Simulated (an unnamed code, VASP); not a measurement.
# Al16H47 (V_H): VASP beside the unnamed code

One calculation is typed for both programs; each brings its own data sets. How far apart do they land? The cell is taken from a series of runs on this material, whose earlier steps may have relaxed, scaled, displaced or heated it; both programs get it as it stands.

Method: plane waves, with VASP 6.6.1 beside it; r2SCAN, in the unnamed code.

## 1. The starting structure

The cell holds 63 atoms: 16 Al and 47 H. Cell: a = 9.364 Å, b = 9.364 Å, c = 9.364 Å, α = 56.5°, β = 56.5°, γ = 56.5°. It derives from AlH3 (AlH3 (R-3c)). Nearest the centre at fractional (0.375, 0.561, 0.689): Al7 at 2.03 Å, Al16 at 2.03 Å, H38 at 2.30 Å, H25 at 2.31 Å, H35 at 2.34 Å, H57 at 2.34 Å, H36 at 2.38 Å, H33 at 2.38 Å. The cell carries charge +1.

## 2. VASP: single point, r2SCAN

A single point takes one fixed geometry, so differences don't come from the geometry; what else differs is listed under the comparison.

Lines of VASP's logs that name or quote its potential files are left out.

Input file INCAR:

```
SYSTEM = Al16H47
PREC = Accurate
ENCUT = 440
EDIFF = 1E-06
NELM = 120
ISMEAR = -1
SIGMA = 0.01
LREAL = Auto
ALGO = Normal
METAGGA = R2SCAN
LASPH = .TRUE.
NELECT = 94
NBANDS = 91
LORBIT = 11
LWAVE = .FALSE.
LCHARG = .FALSE.
ISIF = 2
GGA_COMPAT = .FALSE.
EFERMI = MIDGAP
LMIXTAU = .TRUE.
```

Input file POSCAR:

```
Al16H47
1.0
    4.4328273483      2.5592940963      7.8408612690
   -4.4328273483      2.5592940963      7.8408612690
    0.0000000000     -5.1185880921      7.8408613017
Al H
16 47
Direct
    0.2504080177      0.2484171033      0.2505314097
    0.9927297334      0.0054763281      0.0079745412
    0.2467927517      0.2515885862      0.7525387958
    0.9979192300      0.9996703956      0.4998583035
    0.2494064395      0.7497335718      0.2477298904
    0.0004158042      0.4965864706      0.0009238935
    0.2259898236      0.7855603103      0.7610046788
    0.0001605112      0.4987423101      0.5007372394
    0.7571766854      0.2414055399      0.2438678361
    0.4994939875      0.9988340563      0.0009527931
    0.7494771341      0.2484593377      0.7528238772
    0.5005045971      0.0016012932      0.4996502950
    0.7519556664      0.7494812348      0.2497378207
    0.5031208970      0.4968111866      0.9977832248
    0.7497570156      0.7486239893      0.7506210284
    0.5238337753      0.4883873782      0.4638328764
    0.1922193314      0.3738123092      0.0579250971
    0.3749592739      0.0560171512      0.1933419328
    0.4430407224      0.3068396790      0.1229752511
    0.1254041802      0.4397334749      0.3095718986
    0.3077401765      0.1245033218      0.4437799362
    0.0582662760      0.1890865010      0.3774603375
    0.1925569856      0.3747774770      0.5590195470
    0.3789736025      0.0609396013      0.6912694492
    0.4373690615      0.3202956884      0.6284518420
    0.1249633837      0.4448588547      0.8062322228
    0.3068739711      0.1263365442      0.9425327179
    0.0527045302      0.1956395045      0.8805413246
    0.1908185059      0.8778892641      0.0553149685
    0.3708821215      0.5581065720      0.1884126383
    0.4421954917      0.8055283501      0.1249283550
    0.1296300792      0.9382449783      0.3103340974
    0.3151377410      0.6203356395      0.4407855217
    0.0586267541      0.6916617850      0.3747024455
    0.1930780672      0.8633202323      0.5658757332
    0.4346850577      0.8086589848      0.6290452936
    0.1130867967      0.9729099400      0.8023363043
    0.3125982921      0.6208076929      0.9289488110
    0.0646682175      0.6901383507      0.8705907232
    0.6972067309      0.3688723419      0.0537162252
    0.8749690005      0.0438604428      0.2055027540
    0.9463257242      0.3015887586      0.1247351269
    0.6368060668      0.4470305429      0.2764909909
    0.8055634889      0.1282743589      0.4406109134
    0.5591215346      0.1940231399      0.3714957272
    0.6850007626      0.3789042156      0.5594115392
    0.8731832136      0.0566400181      0.6934476681
    0.9408850508      0.3064317393      0.6267669977
    0.6250950904      0.4431208121      0.8045347318
    0.8035930697      0.1245421921      0.9478036933
    0.5576745944      0.1914468218      0.8756000396
    0.6916263523      0.8719024663      0.0603016477
    0.8766910561      0.5558927490      0.1927919297
    0.9443629065      0.8087019218      0.1211336153
    0.6202767148      0.9390179488      0.3111253498
    0.8083962887      0.6246081740      0.4416374215
    0.5568078586      0.6835059124      0.3860446319
    0.6913209727      0.8746414157      0.5576900418
    0.8749723752      0.5571904516      0.6921763336
    0.9415047213      0.8077631819      0.6247718158
    0.6245091383      0.9397722383      0.8096634375
    0.8090305452      0.6226094243      0.9429261815
    0.5573553186      0.6903240329      0.8745762292
```

Input file KPOINTS:

```
Automatic mesh
0
Gamma
1 1 1
0 0 0
```

PAW data sets: Al and H (PBE family, release 64).

Run with:

```sh
> export OMP_NUM_THREADS=3
> mpirun -np 1 vasp_gam
```

Numbers of over 12 decimals in the logs are rounded to 6 here.

Log:

```text
[banner, memory and clock lines left out]
running    1 mpi-ranks, on    1 nodes
[...]
Offloading initialized ...    1 GPUs detected
[...]
|                                                                             |
|               ----> ADVICE to this user running VASP <----                  |
|                                                                             |
|     You enforced a specific xc type in the INCAR file but a different       |
|     [... a line on the potential file left out ...]
|     I HOPE YOU KNOW WHAT YOU ARE DOING!                                     |
|                                                                             |

 LDA part: xc-table for (None), standard interpolation
 POSCAR, INCAR and KPOINTS ok, starting setup
[...]
entering main loop
       N       E                     dE             d eps       ncg     rms          rms(c)
DAV:   1     0.225083618530E+03    0.22508E+03   -0.36177E+04   182   0.806E+02
DAV:   2    -0.234524631917E+03   -0.45961E+03   -0.37710E+03   260   0.160E+02
DAV:   3    -0.293796909919E+03   -0.59272E+02   -0.57998E+02   228   0.518E+01
DAV:   4    -0.295234436185E+03   -0.14375E+01   -0.14353E+01   212   0.903E+00
DAV:   5    -0.295252367137E+03   -0.17931E-01   -0.17930E-01   252   0.116E+00BRMIX: very serious problems
 the old and the new charge density differ
 old charge density:    95.00000 new   94.00000
    0.251E+01
DAV:   6    -0.278468296494E+03    0.16784E+02   -0.39115E+00   204   0.524E+00    0.142E+01
DAV:   7    -0.275373151142E+03    0.30951E+01   -0.58191E+00   220   0.671E+00    0.170E+00
DAV:   8    -0.275430571400E+03   -0.57420E-01   -0.20417E-01   204   0.119E+00    0.116E+00
DAV:   9    -0.275435200008E+03   -0.46286E-02   -0.79266E-03   244   0.254E-01    0.942E-01
[...]
DAV:  20    -0.275441393415E+03   -0.27812E-05   -0.80020E-08   124   0.784E-04    0.305E-03
DAV:  21    -0.275441394421E+03   -0.10066E-05   -0.10663E-08   124   0.759E-04    0.108E-03
DAV:  22    -0.275441395215E+03   -0.79319E-06   -0.44234E-08   124   0.564E-04
   1 F= -.27544140E+03 E0= -.27544140E+03  d E =0.000000E+00
```

Hardware: 1 × NVIDIA H100 80GB HBM3 (shared with other runs) with 1 MPI rank × 3 threads of AMD EPYC 7R13 (Zen 3), shared host.

OUTCAR, selected parts (step 2):

```text
  Total      -10.3125117    -12.6528165    -16.3044076      2.0230749     -1.5943834     -2.7478948
  in kB      -30.9570102    -37.9823442    -48.9440134      6.0730451     -4.7861612     -8.2488738
  external PRESSURE =     -39.2944560 kB  Pullay stress =       0.0000000 kB

 POSITION                                       TOTAL-FORCE (eV/Angst)
 -----------------------------------------------------------------------------------
      0.00883     -0.00573      5.87560        -0.003215     -0.000592      0.000518
      4.37632      2.51388      7.88932         0.001835      0.003116     -0.001826
     -0.02126     -2.57643      9.80829        -0.003035     -0.002984     -0.004422
     -0.00776      2.55385     19.58214        -0.002794     -0.000629     -0.001469
     -2.21786      1.28907      9.77653        -0.000811     -0.002188      0.002103
     -2.19944      1.26725      3.90417         0.001246      0.000251     -0.000743
     -2.48048     -1.30642     13.89836        -0.011851      0.002416      0.005786
     -2.21013     -1.28623      7.83804        -0.001808      0.000874      0.002991
      2.28632      1.30741      9.74188        -0.004217      0.000490      0.001124
     -2.21349      3.82979     11.75565         0.002205      0.002460      0.004770
      2.22093     -1.29938     13.72747        -0.001004      0.000342      0.000644
      2.21155     -1.27247      7.85463         0.001543      0.000268     -0.003432
      0.01097      2.56431     13.73072         0.001268      0.003614      0.001889
      0.02797     -2.54812     15.66381         0.004025      0.002449      0.002784
[...]
-----------------------------------------------------------------------------------
    total drift:                               -0.004069      0.005233      0.004446

  FREE ENERGIE OF THE ION-ELECTRON SYSTEM (eV)
  ---------------------------------------------------
  free  energy   TOTEN  =      -275.4413952147 eV

  energy  without entropy=     -275.4413952147  energy(sigma->0) =     -275.44139521

[... 2 further parts left out ...]
[key lines of the parts left out:]
E-fermi :   2.1891
```

The cell is charged against a uniform background.

The run ends at a pressure of -3.93 GPa, with forces up to 0.014 eV/Å.

## 3. The unnamed code: single point, r2SCAN

The unnamed code runs on its default PAW (the set named soft_2) files.

The same cell, functional, mesh and smearing now go to the unnamed code.

Input file input.yaml:

```yaml
crystal:
  lattice:
    - [4.43282735, 2.5592941, 7.84086127]
    - [-4.43282735, 2.5592941, 7.84086127]
    - [0.0, -5.11858809, 7.8408613]
  atoms:
    - { symbol: Al, position: [0.2504080177, 0.24841710327, 0.25053140973] }
    - { symbol: Al, position: [-0.00727026659, 0.00547632808, 0.0079745412] }
    - { symbol: H, position: [0.19221933144, 0.37381230921, 0.05792509708] }
    - { symbol: H, position: [0.3749592739, 0.05601715117, 0.19334193279] }
    - { symbol: H, position: [0.44304072244, 0.30683967897, 0.12297525111] }
    - { symbol: H, position: [0.12540418023, 0.43973347489, 0.30957189857] }
    - { symbol: H, position: [0.30774017655, 0.12450332181, 0.44377993624] }
    - { symbol: H, position: [0.05826627604, 0.18908650099, 0.37746033747] }
    - { symbol: Al, position: [0.24679275172, 0.25158858623, 0.75253879581] }
    - { symbol: Al, position: [-0.00208076997, -0.0003296044, 0.49985830354] }
    - { symbol: H, position: [0.19255698557, 0.374777477, 0.55901954697] }
    - { symbol: H, position: [0.37897360247, 0.06093960132, 0.69126944919] }
    - { symbol: H, position: [0.43736906148, 0.32029568841, 0.62845184201] }
    - { symbol: H, position: [0.12496338373, 0.44485885471, 0.8062322228] }
    - { symbol: H, position: [0.30687397108, 0.1263365442, 0.94253271788] }
    - { symbol: H, position: [0.05270453016, 0.1956395045, 0.8805413246] }
    - { symbol: Al, position: [0.2494064395, 0.74973357181, 0.24772989044] }
    - { symbol: Al, position: [0.0004158042, 0.49658647056, 0.00092389347] }
    - { symbol: H, position: [0.19081850593, 0.87788926412, 0.05531496855] }
    - { symbol: H, position: [0.37088212146, 0.558106572, 0.18841263827] }
    - { symbol: H, position: [0.44219549167, 0.80552835008, 0.12492835497] }
    - { symbol: H, position: [0.12963007922, 0.93824497826, 0.31033409742] }
    - { symbol: H, position: [0.31513774104, 0.62033563951, 0.44078552172] }
    - { symbol: H, position: [0.05862675407, 0.691661785, 0.37470244554] }
    - { symbol: Al, position: [0.22598982356, 0.78556031027, 0.76100467884] }
    - { symbol: Al, position: [0.00016051122, 0.49874231006, 0.50073723937] }
    - { symbol: H, position: [0.19307806722, 0.86332023227, 0.56587573318] }
    - { symbol: H, position: [0.43468505765, 0.80865898478, 0.62904529364] }
    - { symbol: H, position: [0.11308679666, 0.97290993995, 0.80233630428] }
    - { symbol: H, position: [0.3125982921, 0.62080769294, 0.92894881099] }
    - { symbol: H, position: [0.06466821748, 0.69013835066, 0.87059072319] }
    - { symbol: Al, position: [0.75717668544, 0.24140553987, 0.24386783608] }
    - { symbol: Al, position: [0.49949398746, -0.00116594372, 0.0009527931] }
    - { symbol: H, position: [0.69720673089, 0.36887234185, 0.05371622525] }
    - { symbol: H, position: [0.87496900053, 0.04386044285, 0.20550275402] }
    - { symbol: H, position: [0.94632572421, 0.30158875859, 0.12473512687] }
    - { symbol: H, position: [0.63680606676, 0.44703054288, 0.27649099085] }
    - { symbol: H, position: [0.80556348887, 0.12827435887, 0.44061091344] }
    - { symbol: H, position: [0.5591215346, 0.19402313985, 0.37149572724] }
    - { symbol: Al, position: [0.74947713415, 0.24845933766, 0.75282387721] }
    - { symbol: Al, position: [0.50050459707, 0.00160129318, 0.49965029504] }
    - { symbol: H, position: [0.68500076261, 0.37890421563, 0.55941153921] }
    - { symbol: H, position: [0.8731832136, 0.05664001811, 0.69344766807] }
    - { symbol: H, position: [0.94088505084, 0.30643173927, 0.62676699773] }
    - { symbol: H, position: [0.62509509036, 0.44312081209, 0.80453473184] }
    - { symbol: H, position: [0.80359306974, 0.12454219213, 0.94780369335] }
    - { symbol: H, position: [0.55767459436, 0.19144682181, 0.87560003956] }
    - { symbol: Al, position: [0.75195566637, 0.74948123483, 0.2497378207] }
    - { symbol: Al, position: [0.50312089704, 0.49681118658, -0.00221677516] }
    - { symbol: H, position: [0.69162635231, 0.87190246632, 0.06030164774] }
    - { symbol: H, position: [0.87669105605, 0.55589274904, 0.19279192965] }
    - { symbol: H, position: [0.94436290654, 0.80870192176, 0.1211336153] }
    - { symbol: H, position: [0.62027671479, 0.93901794884, 0.31112534979] }
    - { symbol: H, position: [0.80839628873, 0.62460817397, 0.44163742149] }
    - { symbol: H, position: [0.55680785857, 0.68350591245, 0.38604463192] }
    - { symbol: Al, position: [0.74975701558, 0.74862398928, 0.7506210284] }
    - { symbol: Al, position: [0.52383377534, 0.48838737816, 0.46383287642] }
    - { symbol: H, position: [0.69132097269, 0.87464141566, 0.55769004179] }
    - { symbol: H, position: [0.8749723752, 0.55719045164, 0.69217633363] }
    - { symbol: H, position: [0.9415047213, 0.80776318189, 0.62477181585] }
    - { symbol: H, position: [0.62450913831, 0.93977223835, 0.80966343749] }
    - { symbol: H, position: [0.80903054516, 0.62260942426, 0.94292618148] }
    - { symbol: H, position: [0.55735531864, 0.69032403288, 0.87457622924] }
  host:
    repeats: [2, 2, 2]
    atoms:
      - { symbol: Al, position: [0.5, 0.5, 0.5] }
      - { symbol: Al, position: [0.0, 0.0, 0.0] }
      # ... 6 more atoms of the perfect host
total_charge: 1
basis:
  ecutwfc: 500
  xc_grid: 2
hamiltonian:
  xc: r2scan
kpoints:
  mp_grid: { grid: [1, 1, 1] }
scf:
  occupations: { method: fermi_dirac, width: 0.01 }
  max_iter: 60
  n_extra_bands: 138
output:
  optics:
    e_range: [0.0, 8.0]
    de: 0.025
    sigma: 0.1
    kdotp_interpolation: "off"
    nscf_kmesh: { grid: [2, 2, 2] }
checkpoint:
  read: "../qp1.relax_smeared.run"
```

Run with:

```sh
> dft run input.yaml --threads 4 --pin off --max-ram 7536MiB --backend cpu --events-out ev --progress --plain --runs-dir out
```

Log:

```text
scf.n_extra_bands = 138 over 47 filled bands (N_el = 94.0): the run solves 185 bands
Engine: dft, aarch64-unknown-linux-gnu
Pseudopotentials: kind: paw
Pseudopotential: Al, paw, valence charge 3, recommended cutoff 500 eV (meta_gga), Al.paw
Pseudopotential: H, paw, valence charge 1, recommended cutoff 500 eV (meta_gga), H.paw
Functional definition: r2SCAN
  parameter k0 = 0.174
  parameter k1 = 0.065
  parameter a1 = 4.9479
  exchange = r2scan_x(k0 = k0, k1 = k1, a1 = a1)
  correlation = r2scan_c
Crystal: 63 atoms, lattice volume = 533.723 Å³
Basis set: ecut = 500 eV, 13541 PW (Γ), exchange–correlation on 144×144×144 points (8 copies of the dense FFT grid, shifted against one another)
Bands: 185, of which v1, the nominal top of the filled ones, is band 47 counted from 1 (46 counted from 0)
Symmetry: 1 space group operations
Space group: P1 (ITA 1), of the structure as read, at distance tolerance 8.1e-5 Å
k-points: 1
Non-local potential: Al, projectors of the file, l = 0: 2, l = 1: 2, l = 2: 1
Non-local potential: H, projectors of the file, l = 0: 2, l = 1: 1
PAW form: soft (Blöchl's): semilocal exchange-correlation on the pseudo side does not see the compensation charge
PAW frozen core: Al, regenerated for the run's functional (the file was generated under x = pbe(κ = 0.804, μ = 0.219515), c = pbe(β = 0.066725))
PAW one-centre angular grid: Al, 302 points (default); XC on 160 Gauss nodes
PAW one-centre angular grid: H, 302 points (default); XC on 160 Gauss nodes
Initial density: read from a saved state, or passed on in memory by an earlier SCF of this step, an earlier step, the calling program or the single point that the run made first
Initial wavefunctions: those read from a saved state, or passed on in memory by an earlier step or the calling program
Functional: x = r2scan, c = r2scan; τ floored in thin density (d = 2e-4 eV/Å³)
iter 1 solved again at ethr=1.31e-12 eV; its pass at ethr=3.10e-3 eV (dr2=1.23e-9 eV) is discarded
SCF iter   1: F=—  HF=-9401.376118 eV  |F-HF|=—  |Δ(HF+E_count)|=         —  Δρ=4.38e-7  dr2=1.22e-9  dr2_τ=2.80e-11  ethr=1.31e-12  ⟨swp⟩=17.0  Hψ=1388  notcnv=0  defer=5
preconditioner: auto → Resta (q_TF=auto, 2.043 Å⁻¹)  ε∞=1.9  [insulator: Δε(μ)=3.041 eV  Ē_g=16.620 eV  σ=0.010 eV  W_gap=1.00  n_scr=70 (ndim 8)  ℏωp=15.6 eV  f_vac=0.000  D(μ)=0.00/eV (n_scr^D=0)  ε∞_Penn≈1.9]
SCF iter   2: F=—  HF=-9401.376118 eV  |F-HF|=—  |Δ(HF+E_count)|=  8.04e-10  Δρ=2.63e-7  dr2=4.49e-10  dr2_τ=1.62e-11  ethr=1.30e-12  ⟨swp⟩=1.0  Hψ=213  notcnv=0  defer=4
SCF iter   3: F=—  HF=-9401.376118 eV  |F-HF|=—  |Δ(HF+E_count)|=  4.91e-10  Δρ=2.33e-8  dr2=6.35e-12  dr2_τ=2.06e-11  ethr=1.00e-12  ⟨swp⟩=11.0  Hψ=913  notcnv=0
SCF iter   4: F=-9401.376118 eV  HF=-9401.376118 eV  |F-HF|=1.82e-12  |Δ(HF+E_count)|=  5.82e-11  Δρ=7.71e-9  dr2=2.38e-13  dr2_τ=7.48e-13  ethr=1.00e-12  ⟨swp⟩=2.0  Hψ=236  notcnv=0
SCF 1 converged in 4 iterations: F = -9401.376118 eV  dr2 = 2.38e-13
  greatest PAW one-centre occupation: 0.386 electrons in one spin orbital (limit 2), on the Al atom at site 24 (counted from 0), in its partial waves of l = 0
NSCF: frozen V_eff on 8 k-points
NSCF: frozen V_eff on 1 k-points
[...]
SCF converged after 4 iterations
Free energy (F): -9401.376118 eV
Harris-Foulkes:  -9401.376118 eV  (|F-HF|=1.82e-12)
Internal energy: -9401.376118 eV  (E = F + TS)
E sigma→0 (E₀):  -9401.376118 eV
Fermi energy:    2.389890 eV
--- Per-component energies (eV) ---
  E_band       = -220.882103
  E_kinetic    = 1055.239322
  E_local      = -750.588267  (includes V_loc(G=0)·N_el)
  E_nonlocal   = 211.569434
  E_hartree    = 202.083774
  E_xc         = -1022.632061
  E_vxc        = -1099.531527  (∫ρ·V_xc dr)
  E_paw        = -7593.811173  (= ΣΔE_a)
  E_vpaw       = -86.659460  (= ΣTr[D̂ρ^β])
  E_aug_tail   = -0.022465  (compensation charges beyond the density's cutoff)
  E_vtau       = 44.943311  (kinetic-family band-sum trace: ∫τ·v_τ [+ j·A + Jᵃ·Aᵃ] dr)
  E_ewald      = -1502.252954
  E_core_change = -0.961729  (= ΣΔE_core)
  E_smearing   = -0.000000  (= −TS)
  E_closure    = 0.000000  (closes the sum)
  E_deformation_potential = 10.194546  (in the stress; not in F)
  Σ components = -9401.376118   (vs F -9401.376118, Δ=0.00e0)
--- Band table (eV) ---
  k-point 0: bands = [... 43 lower, 0.7931, 0.8458, 0.8462, 0.8685, 3.9093, 5.0187, 5.3113, 5.4515, ... 134 higher]
```

The job ended after 55 s (4 threads of Arm Neoverse V2, shared host; peak memory 2.6 GiB).

The column dr2 measures how far the density is from self-consistency, as an energy; F and HF (Harris–Foulkes) agree once it is small.

## 4. Differences

Known differences besides the potentials themselves: VASP keeps PBE cores, the unnamed code makes them for the functional; the cutoff is 500 eV in the unnamed code and 440 eV in VASP (PREC = Accurate, projectors in real space). Total energies have different zeros and are not compared.

Compared:

```
              quantity  unnamed  VASP  difference
gap on the k mesh (eV)   3.041  3.035      +0.006
```

A gap on the mesh is an upper bound, since the band edges may lie between its points. The cell carries a charge of +1 e against a uniform background, so its pressure also hangs on how the neutralising background is counted, and in a defect's cell a gap may be the spacing between its levels.

## 5. Results

```
difference in gap on the k mesh (single point, r2SCAN) : 0.0059 eV
```

In words: The difference in gap on the k mesh is 0.0059 eV (single point, r2SCAN), within the 0.08 eV picked in this series as the mark of a large difference. How closely two codes agree says nothing of how well the functional describes the real material.

[Lines on the potential files, build, host, timing and source positions are cut from VASP's logs without a mark.]

[Logs are printed without paths, hosts, clocks, repeated set-up lines and the standing remarks that a program may print on its own settings, such as how far it seeks lower states.]

[Hosts, paths, dates, database ids (printed as entryN), source tags and the programs' standing remarks are cut or masked in the printed files.]

[VASP runs that did not converge can be left out without a line of their own.]
